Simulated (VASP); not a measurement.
# Si12SN15 (a cell with a defect) in VASP: notebook

Si12SN15 (a cell with a defect) is run at these levels: PBE; tasks: single point.

Everything below comes from runs of VASP 6.6.1. Logs are shortened: lines on timing, memory, paths and dates and some standing lists are left out, and cuts for length are marked.

### 1 The cell of the first run

The cell holds a defect, 28 atoms: a = 7.663 Å, b = 7.663 Å, c = 5.852 Å, α = 90.00°, β = 90.00°, γ = 120.00°.

### 2 Single point, PBE

Input file INCAR:

```
SYSTEM = Si12SN15
ALGO     = Normal         ! electronic algorithm
EDIFF    = 1E-6           ! SCF threshold, eV
ENCUT    = 520            ! plane-wave cutoff, eV
GGA      = PE             ! functional
GGA_COMPAT= .False.      
ISIF     = 2              ! what is computed and relaxed
ISMEAR   = -1             ! smearing method
LASPH    = .True.         ! aspherical terms in the spheres
LCHARG   = .False.        ! write CHGCAR
LREAL    = .False.        ! projectors in reciprocal space
LWAVE    = .False.        ! write WAVECAR
NBANDS   = 84             ! bands
NELECT   = 130.0        
NELM     = 120            ! most SCF steps
PREC     = Accurate       ! precision mode
SIGMA    = 0.01           ! smearing width, eV
```

Input file KPOINTS:

```
k-points
0
Gamma
  1 1 1
  0 0 0
```

Input file POSCAR:

```
Si12SN15
1.0
    7.6633883346      0.0000000000      0.0000000000
   -3.8316941673      6.6366889768      0.0000000000
    0.0000000000      0.0000000000      5.8522779955
Si N S
12 15 1
Direct
    0.3444742940      0.9371318734      0.3755309600
    0.4030794767      0.2081396053      0.1209831534
    0.8207197988      0.5720463748      0.1261613378
    0.1231832674      0.4987864600      0.3750627839
    0.6052364912      0.7667688366      0.3744114206
    0.7791238684      0.1737401230      0.1229062376
    0.2102387422      0.8004907031      0.8752646043
    0.4029579583      0.2071895072      0.6310343111
    0.8210014338      0.5720182273      0.6248561861
    0.1856536340      0.4081007376      0.8742103751
    0.6026658897      0.7623263748      0.8741211047
    0.7789417462      0.1735828359      0.6287912368
    0.3588761857      0.7160302273      0.3728836516
    0.6612132474      0.3150812757      0.1155484543
    0.9617850333      0.6148934602      0.3752866320
    0.2609747927      0.9494516607      0.1044543879
    0.6786002588      0.6941872837      0.1267048888
    0.0325525777      0.3564506309      0.1160396442
    0.7330038802      0.0326198490      0.3754806677
    0.3435551302      0.6682914309      0.8722042749
    0.6612914358      0.3149002223      0.6399181698
    0.9551123086      0.6437161441      0.8759380143
    0.2586980189      0.9486807620      0.6463109942
    0.6799592695      0.6949898146      0.6216179794
    0.3337981477      0.2970263355      0.8756924956
    0.0317773737      0.3570312966      0.6337179569
    0.7200984983      0.0249102286      0.8754472391
    0.3004907336      0.3221913797      0.3766826043
```

Potentials or basis: VASP PAW PBE potentials, release 64 (Si, N, S).

Launch:

```
$ cat potpaw_PBE.64/Si/POTCAR potpaw_PBE.64/N/POTCAR potpaw_PBE.64/S/POTCAR > POTCAR
$ mpirun -np 1 vasp_gam > vasp.out
```

OUTCAR:

```text
SYSTEM = Si12SN15
   EDIFF = 1E-6
   ENCUT = 520
   GGA = PE
   ISIF = 2
   ISMEAR = -1
   LASPH = .True.
   LREAL = .False.
   NELECT = 130.0
   NELM = 120
   PREC = Accurate

 ion  position               nearest neighbor table
   1  0.344  0.937  0.376-  16 1.73  23 1.73  13 1.75   8 2.41   2 2.41   5 2.88   4 2.91   7 3.10
                             7 3.11
   2  0.403  0.208  0.121-  14 1.72  16 1.72  25 1.78  28 2.08   1 2.41   8 2.87   8 2.98   3 3.02
                             6 3.02   7 3.07  10 3.12
   3  0.821  0.572  0.126-  22 1.71  14 1.72  15 1.75  17 1.76   6 2.91   9 2.92   9 2.93   7 2.98
                             2 3.02   4 3.02   5 3.09  11 3.09
   4  0.123  0.499  0.375-  13 1.74  26 1.79  18 1.79  15 1.85  28 2.35   1 2.91   6 2.96  12 2.97
                             3 3.02   9 3.02  10 3.09  10 3.10
   5  0.605  0.767  0.374-  13 1.73  24 1.74  17 1.74  19 1.76   1 2.88  11 2.92  11 2.93   6 3.08
                             3 3.09  12 3.09   9 3.09
   6  0.779  0.174  0.123-  14 1.72  18 1.74  27 1.76  19 1.76  12 2.89   3 2.91  12 2.96   4 2.96
                             2 3.02  10 3.07   5 3.08  11 3.10
   7  0.210  0.800  0.875-  23 1.67  16 1.68  22 1.71  20 1.76  10 2.92   9 2.98   3 2.98   8 3.06
                             2 3.07   1 3.10   1 3.11
   8  0.403  0.207  0.631-  23 1.72  21 1.72  25 1.78  28 2.07   1 2.41   2 2.87   2 2.98  12 3.02
                             9 3.02   7 3.06  10 3.12
   9  0.821  0.572  0.625-  22 1.72  21 1.73  15 1.75  24 1.75  12 2.91   3 2.92   3 2.93   7 2.98
                             4 3.02   8 3.02  11 3.08   5 3.09
  10  0.186  0.408  0.874-  25 1.73  20 1.74  26 1.75  18 1.75   7 2.92  11 2.98  12 3.07   6 3.07
                             4 3.09   4 3.10   8 3.12   2 3.12
  11  0.603  0.762  0.874-  20 1.74  27 1.75  17 1.76  24 1.76   5 2.92   5 2.93  10 2.98   9 3.08
                             3 3.09  12 3.09   6 3.10
  12  0.779  0.174  0.629-  21 1.72  26 1.73  27 1.75  19 1.76   6 2.89   9 2.91   6 2.96   4 2.97
                             8 3.02  10 3.07   5 3.09  11 3.09
  13  0.359  0.716  0.373-   5 1.73   4 1.74   1 1.75
  14  0.661  0.315  0.116-   2 1.72   3 1.72   6 1.72
  15  0.962  0.615  0.375-   3 1.75   9 1.75   4 1.85
  16  0.261  0.949  0.104-   7 1.68   2 1.72   1 1.73
  17  0.679  0.694  0.127-   5 1.74   3 1.76  11 1.76
  18  0.033  0.356  0.116-   6 1.74  10 1.75   4 1.79
[... 8 lines left out ...]
  27  0.720  0.025  0.875-  11 1.75  12 1.75   6 1.76
  28  0.300  0.322  0.377-   8 2.07   2 2.08   4 2.35

  LATTYP: Found a hexagonal cell.
 ALAT       =     7.6633883346
 C/A-ratio  =     0.7636671587

  Lattice vectors:

 A1 = (   7.6633883346,   0.0000000000,   0.0000000000)
 A2 = (  -3.8316941673,   6.6366889768,   0.0000000000)
 A3 = (   0.0000000000,   0.0000000000,   5.8522779955)

Analysis of symmetry for initial positions (statically):
=====================================================================
 Subroutine PRICEL returns:
 Original cell was already a primitive cell.

 Routine SETGRP: Setting up the symmetry group for a
 hexagonal supercell.

 Subroutine GETGRP returns: Found  1 space group operations
 (whereof  1 operations were pure point group operations)
 out of a pool of 24 trial point group operations.

The static configuration has the point symmetry C_1 .

Analysis of symmetry for dynamics (positions and initial velocities):
=====================================================================
 Subroutine PRICEL returns:
 Original cell was already a primitive cell.

 Routine SETGRP: Setting up the symmetry group for a
 hexagonal supercell.

 Subroutine GETGRP returns: Found  1 space group operations
 (whereof  1 operations were pure point group operations)
 out of a pool of 24 trial point group operations.

The dynamic configuration has the point symmetry C_1 .

 Subroutine INISYM returns: Found  1 space group operations
 (whereof  1 operations are pure point group operations),
 and found     1 'primitive' translations

----------------------------------------------------------------------------------------

                                     Primitive cell

  volume of cell :     297.6441

  direct lattice vectors                    reciprocal lattice vectors
     7.663388335  0.000000000  0.000000000     0.130490581  0.075338772  0.000000000
    -3.831694167  6.636688977  0.000000000     0.000000000  0.150677545  0.000000000
     0.000000000  0.000000000  5.852277995     0.000000000  0.000000000  0.170873633

  length of vectors
     7.663388335  7.663388335  5.852277995     0.150677545  0.150677545  0.170873633

  position of ions in fractional coordinates (direct lattice)
     0.344474294  0.937131873  0.375530960
     0.403079477  0.208139605  0.120983153
     0.820719799  0.572046375  0.126161338
     0.123183267  0.498786460  0.375062784
     0.605236491  0.766768837  0.374411421
     0.779123868  0.173740123  0.122906238
[... 20 lines left out ...]
     0.720098498  0.024910229  0.875447239
     0.300490734  0.322191380  0.376682604

  ion indices of the primitive-cell ions
   primitive index   ion index
                 1           1
                 2           2
                 3           3
                 4           4
                 5           5
                 6           6
[... 20 lines left out ...]
                27          27
                28          28

----------------------------------------------------------------------------------------

 KPOINTS: k-points

Automatic generation of k-mesh.
 Grid dimensions read from file:
 generate k-points for:    1    1    1

 Generating k-lattice:

  Cartesian coordinates                     Fractional coordinates (reciprocal lattice)
     0.130490581  0.075338772  0.000000000     1.000000000 -0.000000000  0.000000000
     0.000000000  0.150677545  0.000000000     0.000000000  1.000000000  0.000000000
     0.000000000  0.000000000  0.170873633     0.000000000  0.000000000  1.000000000

  Length of vectors
     0.150677545  0.150677545  0.170873633

  Shift w.r.t. Gamma in fractional coordinates (k-lattice)
     0.000000000  0.000000000  0.000000000

 Subroutine IBZKPT returns following result:
 ===========================================

 Found      1 irreducible k-points:

 Following reciprocal coordinates:
            Coordinates               Weight
  0.000000  0.000000  0.000000      1.000000
   k-points           NKPTS =      1   k-points in BZ     NKDIM =      1   number of bands    NBANDS=     84
   number of dos      NEDOS =    301   number of ions     NIONS =     28
   total plane-waves  NPLWV = 172800
   dimension x,y,z NGX =    60 NGY =   60 NGZ =   48
   dimension x,y,z NGXF=   120 NGYF=  120 NGZF=   96
   ions per type =              12  15   1
   NGX,Y,Z   is equivalent  to a cutoff of  13.02, 13.02, 13.64 a.u.
   NGXF,Y,Z  is equivalent  to a cutoff of  26.03, 26.03, 27.27 a.u.
 SYSTEM =  Si12SN15
   PREC   = accura    normal or accurate (medium, high low for compatibility)
   ISTART =      0    job   : 0-new  1-cont  2-samecut
   ICHARG =      2    charge: 1-file 2-atom 10-const
   ISPIN  =      1    spin polarized calculation?
   LNONCOLLINEAR =      F non collinear calculations
   LSORBIT =      F    spin-orbit coupling
   LASPH  =      T    aspherical Exc in radial PAW
   ENCUT  =  520.0 eV  38.22 Ry    6.18 a.u.  14.25 14.25 10.88*2*pi/ulx,y,z
   NELM   =    120;   NELMIN=  2; NELMDL= -5     # of ELM steps
   EDIFF  = 0.1E-05   stopping-criterion for ELM
   LREAL  =      F    real-space projection
   EDIFFG = 0.1E-04   stopping-criterion for IOM
   NSW    =      0    number of steps for IOM
   IBRION =     -1    ionic relax: 0-MD 1-quasi-New 2-CG
   NFREE  =      0    steps in history (QN), initial steepest desc. (CG)
   ISIF   =      2    stress and relaxation
   ISYM   =      2    0-nonsym 1-usesym 2-fastsym
   POTIM  = 0.5000    time-step for ionic-motion
   TEBEG  =    0.0;   TEEND  =   0.0 temperature during run
   PSTRESS=    0.0 pullay stress
   NELECT =     130.0000    total number of electrons
   NUPDOWN=      -1.0000    fix difference up-down
   EMIN   =  10.00;   EMAX   =-10.00  energy-range for DOS
   EFERMI =   0.00;   METHOD = LEGACY
   ISMEAR =    -1;   SIGMA  =   0.01  broadening in eV -4-tet -1-fermi 0-gaus
   EFERMI_NEDOS =   21; number of points for ismear=-14 and -15
   IALGO  =     38    algorithm
   IMIX   =      4    mixing-type and parameters
     AMIX     =   0.40;   BMIX     =  1.00
     AMIX_MAG =   1.60;   BMIX_MAG =  1.00
  volume/ion in A,a.u.               =      10.63        71.74
  Fermi-wavevector in a.u.,A,eV,Ry     =   1.242101  2.347230 20.991267  1.542815
  Thomas-Fermi vector in A             =   2.376470
   LORBIT       =      0    0 simple, 1 ext, 2 COOP (PROOUT), +10 PAW based schemes
   GGA     = PE    functional components
   LHFCALC =     F    Hartree Fock is set to
   AEXX    =    0.0000 exact exchange contribution
   IVDW    =     0    specifies the selected vdW correction
   LEPSILON=     F    determine dielectric tensor
   LRPA    =     F    only Hartree local field effects (RPA)
 non-spin polarized calculation
  energy-cutoff  :      520.00
  volume of cell :      297.64
 maximum number of plane-waves:      3980
 NGX is ok and might be reduce to    60
   NGX = 29   NGY = 29   NGZ = 21

 number of electron     129.9999994 magnetization

 Free energy of the ion-electron system (eV)
  ---------------------------------------------------
  ext. energy  EPLUGINS =         0.00000000
  ---------------------------------------------------
  free energy    TOTEN  =      -205.65026943 eV

  energy without entropy =     -205.65026943  energy(sigma->0) =     -205.65026943

 E-fermi :   8.4599     XC(G=0): -10.8631

 val. band max:        8.1736691072   @ k =   0.0000   0.0000   0.0000
 cond. band min:      10.6166505747   @ k =   0.0000   0.0000   0.0000
 fundamental gap:      2.4429814675
 Fermi energy:         8.4599023201

 k-point     1 :       0.0000    0.0000    0.0000
  band No.  band energies     occupation
      1     -11.2859      2.00000
      2      -9.7531      2.00000
      3      -9.5800      2.00000
      4      -9.3840      2.00000
      5      -9.1322      2.00000
      6      -8.9470      2.00000
[... 69 lines left out ...]
     76      13.2618      0.00000
     77      13.3826      0.00000
 [bands above 77 left out]

------------------------ aborting loop because EDIFF is reached ----------------------------------------

  FORCE on cell =-STRESS in cart. coord.  units (eV):
  Direction    XX          YY          ZZ          XY          YZ          ZX
  --------------------------------------------------------------------------------------
  -------------------------------------------------------------------------------------
  Total       14.7101174     24.8447326     48.3747491      3.6021408     -0.3836933      0.1973318
  in kB       79.1825481    133.7357946    260.3946523     19.3898307     -2.0653687      1.0622098
  external PRESSURE =     157.7709983 kB  Pullay stress =       0.0000000 kB

 VOLUME and BASIS-vectors are now :
 -----------------------------------------------------------------------------
  energy-cutoff  :      520.00
  volume of cell :      297.64
      direct lattice vectors                 reciprocal lattice vectors
     7.663388335  0.000000000  0.000000000     0.130490581  0.075338772  0.000000000
    -3.831694167  6.636688977  0.000000000     0.000000000  0.150677545  0.000000000
     0.000000000  0.000000000  5.852277995     0.000000000  0.000000000  0.170873633

 POSITION                                       TOTAL-FORCE (eV/Angst)
 -----------------------------------------------------------------------------------
     -0.95096      6.21945      2.19771        -0.264590     -0.384461      0.017980
      2.29143      1.38136      0.70803        -0.367569      0.207793     -0.431571
      4.09759      3.79649      0.73833         0.247328      0.144486     -0.214285
     -0.96720      3.31029      2.19497        -0.262362     -0.341236     -0.066197
      1.70014      5.08881      2.19116         0.453288     -0.155730     -0.022707
      5.30501      1.15306      0.71928         0.321713     -0.058903     -0.149234
[... 20 lines left out ...]
      5.42295      0.16532      5.12336        -0.056501      0.322765      0.024037
      1.06824      2.13828      2.20445         0.291110     -0.288836     -0.098594
 -----------------------------------------------------------------------------------
    total drift:                                0.000668     -0.000521      0.000161

  FREE ENERGIE OF THE ION-ELECTRON SYSTEM (eV)
  ---------------------------------------------------
  free  energy   TOTEN  =      -205.6502694350 eV

  energy  without entropy=     -205.6502694350  energy(sigma->0) =     -205.65026943
```

Wall time 95 s (1 thread of Intel Xeon 8481C, shared host); peak memory 0.4 GiB.

Results:

```
Free energy   : -205.6503 eV
Largest force : 1.008 eV/Å
```

Forces in eV/Å, atoms in the order of the input:
```
Si  -0.265 -0.384  0.018
Si  -0.368  0.208 -0.432
Si   0.247  0.144 -0.214
Si  -0.262 -0.341 -0.066
Si   0.453 -0.156 -0.023
Si   0.322 -0.059 -0.149
Si  -0.064  0.142  0.027
Si  -0.339  0.237  0.416
Si   0.287  0.130  0.229
Si  -0.419 -0.195  0.082
Si   0.444 -0.156  0.015
Si   0.291 -0.070  0.053
N    0.001  0.404  0.103
N   -0.022 -0.284  0.055
N   -0.304 -0.715  0.029
N    0.046  0.351  0.087
N   -0.511  0.320  0.161
N    0.180  0.250 -0.128
N    0.211  0.511  0.023
N   -0.104 -0.286  0.082
N   -0.054 -0.272 -0.186
N   -0.637 -0.178 -0.047
N    0.103  0.357 -0.183
N   -0.565  0.320 -0.056
N    0.851 -0.539  0.008
N    0.242  0.227  0.172
N   -0.057  0.323  0.024
S    0.291 -0.289 -0.099
```

Levels at points of the mesh, in eV from the Fermi level:
```tsv
k point	band 61	band 62	band 63	band 64	band 65	band 66	band 67	band 68	band 69	band 70
(0.00, 0.00, 0.00)	-2.29	-2.09	-1.75	-1.58	-0.29	2.16	2.39	2.61	2.83	3.11
```

Caveat: the k points lie up to 1.07 Å⁻¹ apart, too coarse for converged energies, forces and pressures; the cell carries a net charge on a neutralising background, which shifts energy and pressure; the cell is charged against a uniform background, so pressure and absolute levels hang on convention.

(Part 1 of 2 ends here.)
